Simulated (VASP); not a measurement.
# A VASP study of InAs (LDA): structure first, properties next, part 5 of 6

What structure does InAs take at this level, and what are its properties? The start is a cell from a database of measured crystal structures.

VASP 6.6.1, plane waves and PAW; the level of theory is named at each step.

Still holding for the runs below: Spin-orbit coupling is off here; with elements this heavy it splits and shifts levels by tenths of an eV or more.

So far. Step 7 (Zone-centre phonons (LDA)): The three acoustic modes lie within 0.1 cm⁻¹ of zero, and all others are real. By the characters of their eigenvectors the optical modes sort into (cm⁻¹) Raman active: T2 214; infrared active: T2 214. Step 10 (Band structure (LDA + SOC)): There is no gap at this level: valence and conduction bands touch or overlap by little. The relaxed cell has a = 6.031 Å (conventional setting).

### 11. Starting orbitals for the hybrid

This step: LDA; plane waves and PAW (In_d, As) (VASP 6.6.1).

A hybrid converges badly from random orbitals, so a cheap semilocal run writes a WAVECAR on the same mesh first.

Input file INCAR:

```
SYSTEM = InAs
PREC = Accurate
ENCUT = 400
EDIFF = 1E-05
NELM = 100
ISMEAR = 0
SIGMA = 0.05
LREAL = .FALSE.
ALGO = Normal
GGA = CA
NBANDS = 15
LORBIT = 11
LWAVE = .TRUE.
LCHARG = .FALSE.
KPAR = 2
```

Input file POSCAR:

```
InAs
1.0
    0.0000000000      3.0157287988      3.0157287988
    3.0157287988      0.0000000000      3.0157287988
    3.0157287988      3.0157287988      0.0000000000
In As
1 1
Direct
    0.0000000000      0.0000000000      0.0000000000
    0.2500000000      0.2500000000      0.2500000000
```

Input file KPOINTS:

```
Automatic mesh
0
Gamma
4 4 4
0 0 0
```

PAW data sets: In_d and As (LDA family, release 64).

The run is started by

```console
> mpirun -np 2 vasp_std
```

Output:

```text
[... set-up lines as in an earlier step ...]
 entering main loop
       N       E                     dE             d eps       ncg     rms          rms(c)
DAV:   1     0.110220384913E+03    0.11022E+03   -0.75662E+03   240   0.109E+03
DAV:   2    -0.176412492487E+01   -0.11198E+03   -0.10830E+03   261   0.284E+02
DAV:   3    -0.901890455151E+01   -0.72548E+01   -0.72113E+01   282   0.769E+01
DAV:   4    -0.922499072521E+01   -0.20609E+00   -0.20599E+00   313   0.140E+01
DAV:   5    -0.922955719234E+01   -0.45665E-02   -0.45663E-02   356   0.166E+00    0.476E+00
DAV:   6    -0.892987502583E+01    0.29968E+00   -0.44617E-01   383   0.116E+01    0.264E+00
DAV:   7    -0.888753162730E+01    0.42343E-01   -0.12065E-01   334   0.310E+00    0.719E-01
DAV:   8    -0.888391602801E+01    0.36156E-02   -0.12160E-02   325   0.129E+00    0.229E-01
DAV:   9    -0.888382424798E+01    0.91780E-04   -0.76866E-04   275   0.218E-01    0.143E-01
DAV:  10    -0.888385302373E+01   -0.28776E-04   -0.11683E-04   363   0.197E-01    0.604E-02
DAV:  11    -0.888385682866E+01   -0.38049E-05   -0.32838E-05   282   0.109E-01
   1 F= -.88838568E+01 E0= -.88832542E+01  d E =-.120517E-02
 writing wavefunctions
```

The job ended after 2.6 s (2 MPI ranks of Intel Xeon 6975P-C (Granite Rapids), shared host; peak memory 0.24 GiB).

Parts of OUTCAR (step 11):

```text
   k-points           NKPTS =      8   k-points in BZ     NKDIM =      8   number of bands    NBANDS=     15

   NELECT =      18.0000    total number of electrons

 E-fermi :   4.4752

 k-point     1 :       0.0000    0.0000    0.0000
  band No.  band energies     occupation
    ...
      6      -7.5066      2.00000
      7       4.0870      2.00000
      8       4.4599      1.33334
      9       4.4599      1.33334
     10       4.4599      1.33333
     11       8.2531      0.00000
     12       8.2531      0.00000
     13       8.2531      0.00000
     14      11.7336      0.00000
     15      14.1710      0.00000

  Total        0.1773314      0.1773314      0.1773314      0.0000000      0.0000000      0.0000000
  in kB        5.1795197      5.1795197      5.1795197      0.0000000      0.0000000      0.0000000
  external PRESSURE =       5.1795197 kB  Pullay stress =       0.0000000 kB

 POSITION                                       TOTAL-FORCE (eV/Angst)
 -----------------------------------------------------------------------------------
      0.00000      0.00000      0.00000         0.000000      0.000000      0.000000
      1.50786      1.50786      1.50786        -0.000000     -0.000000     -0.000000
 -----------------------------------------------------------------------------------
    total drift:                                0.000000      0.000000      0.000000

  FREE ENERGIE OF THE ION-ELECTRON SYSTEM (eV)
  ---------------------------------------------------
  free  energy   TOTEN  =        -8.8838568287 eV

  energy  without entropy=       -8.8826516543  energy(sigma->0) =       -8.88325424

[... 6 parts as in an earlier step ...]

[... 10 further parts left out ...]
```

Numbers from this step:

- SCF cycles: 11
- bands: 15
- irreducible k-points: 8
- free energy (TOTEN): -8.884 eV
- energy at zero smearing: -8.883 eV
- Fermi energy: 4.475 eV
- pressure: 0.5180 GPa

The run ends at a pressure of 0.52 GPa.

### 12. Band structure (HSE06)

This step: HSE06; plane waves and PAW (In_d, As) (VASP 6.6.1).

HSE06 mixes in a quarter of exact exchange at short range, at far higher cost; in semiconductors this cures much of the gap error, while metals seldom gain.

Input file INCAR:

```
SYSTEM = InAs
PREC = Accurate
ENCUT = 400
EDIFF = 1E-06
NELM = 100
ISMEAR = 0
SIGMA = 0.05
LREAL = .FALSE.
ALGO = Normal
LHFCALC = .TRUE.
AEXX = 0.25
GGA = PE
HFSCREEN = 0.2
LASPH = .TRUE.
NBANDS = 15
PRECFOCK = Fast
LORBIT = 11
LWAVE = .FALSE.
LCHARG = .FALSE.
KPAR = 2
```

POSCAR is that of step 11.

KPOINTS is that of step 11.

Input file KPOINTS_OPT:

```
Line mode
6
Line-mode
Reciprocal
  0.00000000   0.00000000   0.00000000 GAMMA
  0.50000000   0.00000000   0.50000000 X

  0.50000000   0.00000000   0.50000000 X
  0.50000000   0.25000000   0.75000000 W

  0.50000000   0.25000000   0.75000000 W
  0.37500000   0.37500000   0.75000000 K

  0.37500000   0.37500000   0.75000000 K
  0.00000000   0.00000000   0.00000000 GAMMA

  0.00000000   0.00000000   0.00000000 GAMMA
  0.50000000   0.50000000   0.50000000 L

  0.50000000   0.50000000   0.50000000 L
  0.62500000   0.25000000   0.62500000 U

  0.62500000   0.25000000   0.62500000 U
  0.50000000   0.25000000   0.75000000 W

  0.50000000   0.25000000   0.75000000 W
  0.50000000   0.50000000   0.50000000 L

  0.50000000   0.50000000   0.50000000 L
  0.37500000   0.37500000   0.75000000 K

  0.62500000   0.25000000   0.62500000 U
  0.50000000   0.00000000   0.50000000 X
```

The run starts from files that an earlier step left in the folder.

The run is started by

```console
> mpirun -np 2 vasp_std
```

Output:

```text
[banner, memory and clock lines left out]
running    2 mpi-ranks, on    1 nodes
 distrk:  each k-point on    1 cores,    2 groups
 distr:  one band on    1 cores,    1 groups

 POSCAR found type information on POSCAR InAs
 POSCAR found :  2 types and       2 ions
|                                                                             |
|               ----> ADVICE to this user running VASP <----                  |
|                                                                             |
|     You enforced a specific xc type in the INCAR file but a different       |
|     [... a line on the potential file left out ...]
|     I HOPE YOU KNOW WHAT YOU ARE DOING!                                     |
|                                                                             |

 LDA part: xc-table for (Slater+PW92), standard interpolation
 found WAVECAR, reading the header
 POSCAR, INCAR and KPOINTS ok, starting setup
 FFT: planning ... GRIDC
 FFT: planning ... GRID_SOFT
 FFT: planning ... GRID
 reading WAVECAR
 the WAVECAR file was read successfully
 initial charge from wavefunction
 entering main loop
       N       E                     dE             d eps       ncg     rms          rms(c)
DAV:   1    -0.914461741594E+01   -0.91446E+01   -0.11665E+00   296   0.174E+01    0.350E+00
DAV:   2    -0.915484258737E+01   -0.10225E-01   -0.79093E-02   329   0.314E+00    0.438E+00
DAV:   3    -0.915100543073E+01    0.38372E-02   -0.69020E-03   333   0.139E+00    0.304E+00
DAV:   4    -0.914992042088E+01    0.10850E-02   -0.12653E-03   357   0.496E-01    0.199E+00
DAV:   5    -0.914966224879E+01    0.25817E-03   -0.28711E-04   290   0.197E-01    0.123E+00
DAV:   6    -0.914959441966E+01    0.67829E-04   -0.58332E-05   291   0.896E-02    0.750E-01
DAV:   7    -0.914957286400E+01    0.21556E-04   -0.12070E-05   268   0.426E-02    0.451E-01
DAV:   8    -0.914956699341E+01    0.58706E-05   -0.44301E-06   261   0.218E-02    0.272E-01
DAV:   9    -0.914956636140E+01    0.63201E-06   -0.16651E-06   275   0.114E-02
   1 F= -.91495664E+01 E0= -.91495664E+01  d E =-.101022E-17
 Start KPOINTS_OPT (optional k-point list driver)
k-point batch [1-8\60]
       N       E                     dE             ncg
DAV:   1     0.163548784974E+03   -0.26520E+04      240
DAV:   3    -0.980303340172E+03   -0.80293E+02      331
DAV:   4    -0.982880391929E+03   -0.25771E+01      304
DAV:   5    -0.982959717501E+03   -0.79326E-01      393
DAV:   6    -0.982961431414E+03   -0.17139E-02      354
DAV:   7    -0.982961460975E+03   -0.29561E-04      372
DAV:   8    -0.982961461280E+03   -0.30427E-06      281
[...]
k-point batch [57-60\60]
       N       E                     dE             ncg
DAV:   1     0.215532517365E+04   -0.21795E+04      120
DAV:   2     0.166574028711E+04   -0.48958E+03      120
DAV:   3     0.162850569788E+04   -0.37235E+02      176
DAV:   4     0.162742858190E+04   -0.10771E+01      163
DAV:   5     0.162740087524E+04   -0.27707E-01      169
DAV:   6     0.162739890260E+04   -0.19726E-02      208
DAV:   7     0.162739887864E+04   -0.23962E-04      169
DAV:   8     0.162739887833E+04   -0.30163E-06      144
```

It took 3.2 min on 2 MPI ranks; peak memory 0.49 GiB.

Parts of OUTCAR (step 12):

```text
   k-points           NKPTS =      8   k-points in BZ     NKDIM =     64   number of bands    NBANDS=     15

   NELECT =      18.0000    total number of electrons

  exchange ACFDT corr.  =         0.00000000  see jH, gK, PRB 81, 115126

 E-fermi :   4.5969

 k-point     1 :       0.0000    0.0000    0.0000
  band No.  band energies     occupation
    ...
      5     -11.7710      2.00000
      6      -8.7675      2.00000
      7       4.3019      2.00000
      8       4.3019      2.00000
      9       4.3019      2.00000
     10       4.9356      0.00000
     11       9.0076      0.00000
     12       9.0076      0.00000
     13       9.0076      0.00000
     14      12.8320      0.00000
    ...

 POSITION                                       TOTAL-FORCE (eV/Angst)
 -----------------------------------------------------------------------------------
      0.00000      0.00000      0.00000         0.000000      0.000000      0.000000
      1.50786      1.50786      1.50786        -0.000000     -0.000000     -0.000000
 -----------------------------------------------------------------------------------
    total drift:                                0.000065      0.000066      0.000053

  FREE ENERGIE OF THE ION-ELECTRON SYSTEM (eV)
  ---------------------------------------------------
  free  energy   TOTEN  =        -9.1495663614 eV

  energy  without entropy=       -9.1495663614  energy(sigma->0) =       -9.14956636

[... 7 parts as in an earlier step ...]

[... 9 further parts left out ...]
```

The k-mesh is coarse for exact exchange; levels may shift by about 0.1 eV on a finer one. The PAW data sets were made with LDA, a small mismatch for this functional.

This step gave:

| Property | Result |
| --- | --- |
| SCF cycles | 9 |
| free energy (TOTEN) | -9.150 eV |
| Fermi energy | 4.597 eV |
| metallic | no |
| least gap on mesh and path | 0.6334 eV |
| least direct gap on mesh and path | 0.6334 eV |
| valence top at k | 0, 0, 0 |
| conduction bottom at k | 0, 0, 0 |
| least direct gap at k | 0, 0, 0 |

The electronic bands at the labelled points (eV, zero at the valence-band top; v1 is the highest filled band, c1 the lowest empty one):

```tsv
point	v3	v2	v1	c1	c2	c3	c4
Γ	0.00	0.00	0.00	0.63	4.71	4.71	4.71
0.60 of the way	-4.61	-1.89	-1.89	2.64	3.51	8.02	8.02
X	-6.34	-2.54	-2.54	2.14	2.77	10.40	10.57
0.40 of the way	-6.29	-2.79	-2.76	2.79	3.38	8.99	9.18
W	-6.17	-3.22	-3.11	5.01	5.21	5.94	6.88
0.40 of the way	-6.17	-3.42	-2.71	3.95	5.21	6.73	7.46
K	-6.18	-3.56	-2.13	2.79	5.15	8.37	8.48
0.40 of the way	-4.99	-2.73	-0.92	3.40	5.78	5.88	6.09
Γ	0.00	0.00	0.00	0.63	4.71	4.71	4.71
0.40 of the way	-3.10	-0.45	-0.45	2.05	5.32	5.32	5.47
L	-6.28	-1.08	-1.08	1.72	5.49	5.49	7.75
0.40 of the way	-6.18	-2.33	-1.38	2.88	5.07	6.20	8.04
U	-6.18	-3.56	-2.13	2.79	5.15	8.37	8.48
0.40 of the way	-6.18	-3.50	-2.44	3.36	5.18	7.33	7.89
W	-6.17	-3.22	-3.11	5.01	5.21	5.94	6.88
0.40 of the way	-6.08	-3.23	-2.06	4.01	4.82	6.71	8.46
L	-6.28	-1.08	-1.08	1.72	5.49	5.49	7.75
0.40 of the way	-6.18	-2.33	-1.38	2.88	5.07	6.20	8.04
K	-6.18	-3.56	-2.13	2.79	5.15	8.37	8.48
jump to U	-6.18	-3.56	-2.13	2.79	5.15	8.37	8.48
0.60 of the way	-6.31	-2.85	-2.48	2.37	3.17	9.66	9.99
X	-6.34	-2.54	-2.54	2.14	2.77	10.40	10.57
```

Of the projections kept (In, As), the largest for each band there; the rest of the weight can lie on other orbitals:

```tsv
point	v3	v2	v1	c1	c2	c3	c4
Γ	As 0.76	As 0.76	As 0.76	In 0.53	In 0.82	In 0.82	In 0.82
X	In 0.74	As 0.62	As 0.62	In 0.68	In 0.66	As 0.82	In 0.53
W	In 0.75	As 0.62	As 0.57	As 0.70	As 0.53	In 0.71	In 0.71
K	In 0.73	As 0.59	As 0.63	In 0.66	As 0.54	In 0.56	In 0.53
Γ	As 0.76	As 0.76	As 0.76	In 0.53	In 0.82	In 0.82	In 0.82
L	In 0.65	As 0.68	As 0.68	In 0.65	In 0.71	In 0.71	As 0.68
```

The electronic bands as a text plot (rows in eV, shown from -6.3 to 4.7 only):

```
    4.5 |+           ++         +++              + +          +
    4.0 | ++        +  +                            +
    3.6 |   +++    ++       ++                  +
    3.1 |   +  ++ +     + ++  ++            +++      ++   +++  +
    2.6 |    ++  + +     +                     +             ++ +
    2.2 | ++   ++++                  +     +           + +     ++
    1.7 |                       +  ++ +++++             +
    1.3 |
    0.8 |+                       ++
    0.3 |
   -0.1 |*                      *****
   -0.6 | **                  ***    ***
   -1.0 |   *               **          ****           ***
   -1.5 | **              **  ***  **      ***       *** ***
   -2.0 |    **          *                    **    *       **
   -2.4 |      ****     *                   *   *  * **   *   ***
   -2.9 |   *      *****    **       *       *   **        *   *
   -3.4 |            *******  **              *******       ***
   -3.8 |
   -4.3 |
   -4.7 |    **                       **
   -5.2 |                   **
   -5.7 |      **         **            *
   -6.1 |        *********               ************************
         Γ       X    W  K        Γ      L     U  W     L   K|U X
```

The gap is 0.63 eV, direct at Γ.

(Part 5 of 6 ends here.)

[Lines on the potential files, build, host, timing and source positions are cut from VASP's logs without a mark.]

[Logs are printed without paths, hosts, clocks, repeated set-up lines and the standing remarks that a program may print on its own settings, such as how far it seeks lower states.]

[Hosts, paths, dates, database ids (printed as entryN), source tags and the programs' standing remarks are cut or masked in the printed files.]

[A measured line is paired with the nearest computed mode of its activity, which favours agreement.]

[In band tables of VASP the shares of atoms and orbitals are scaled to a sum of 1 inside the atoms' spheres.]
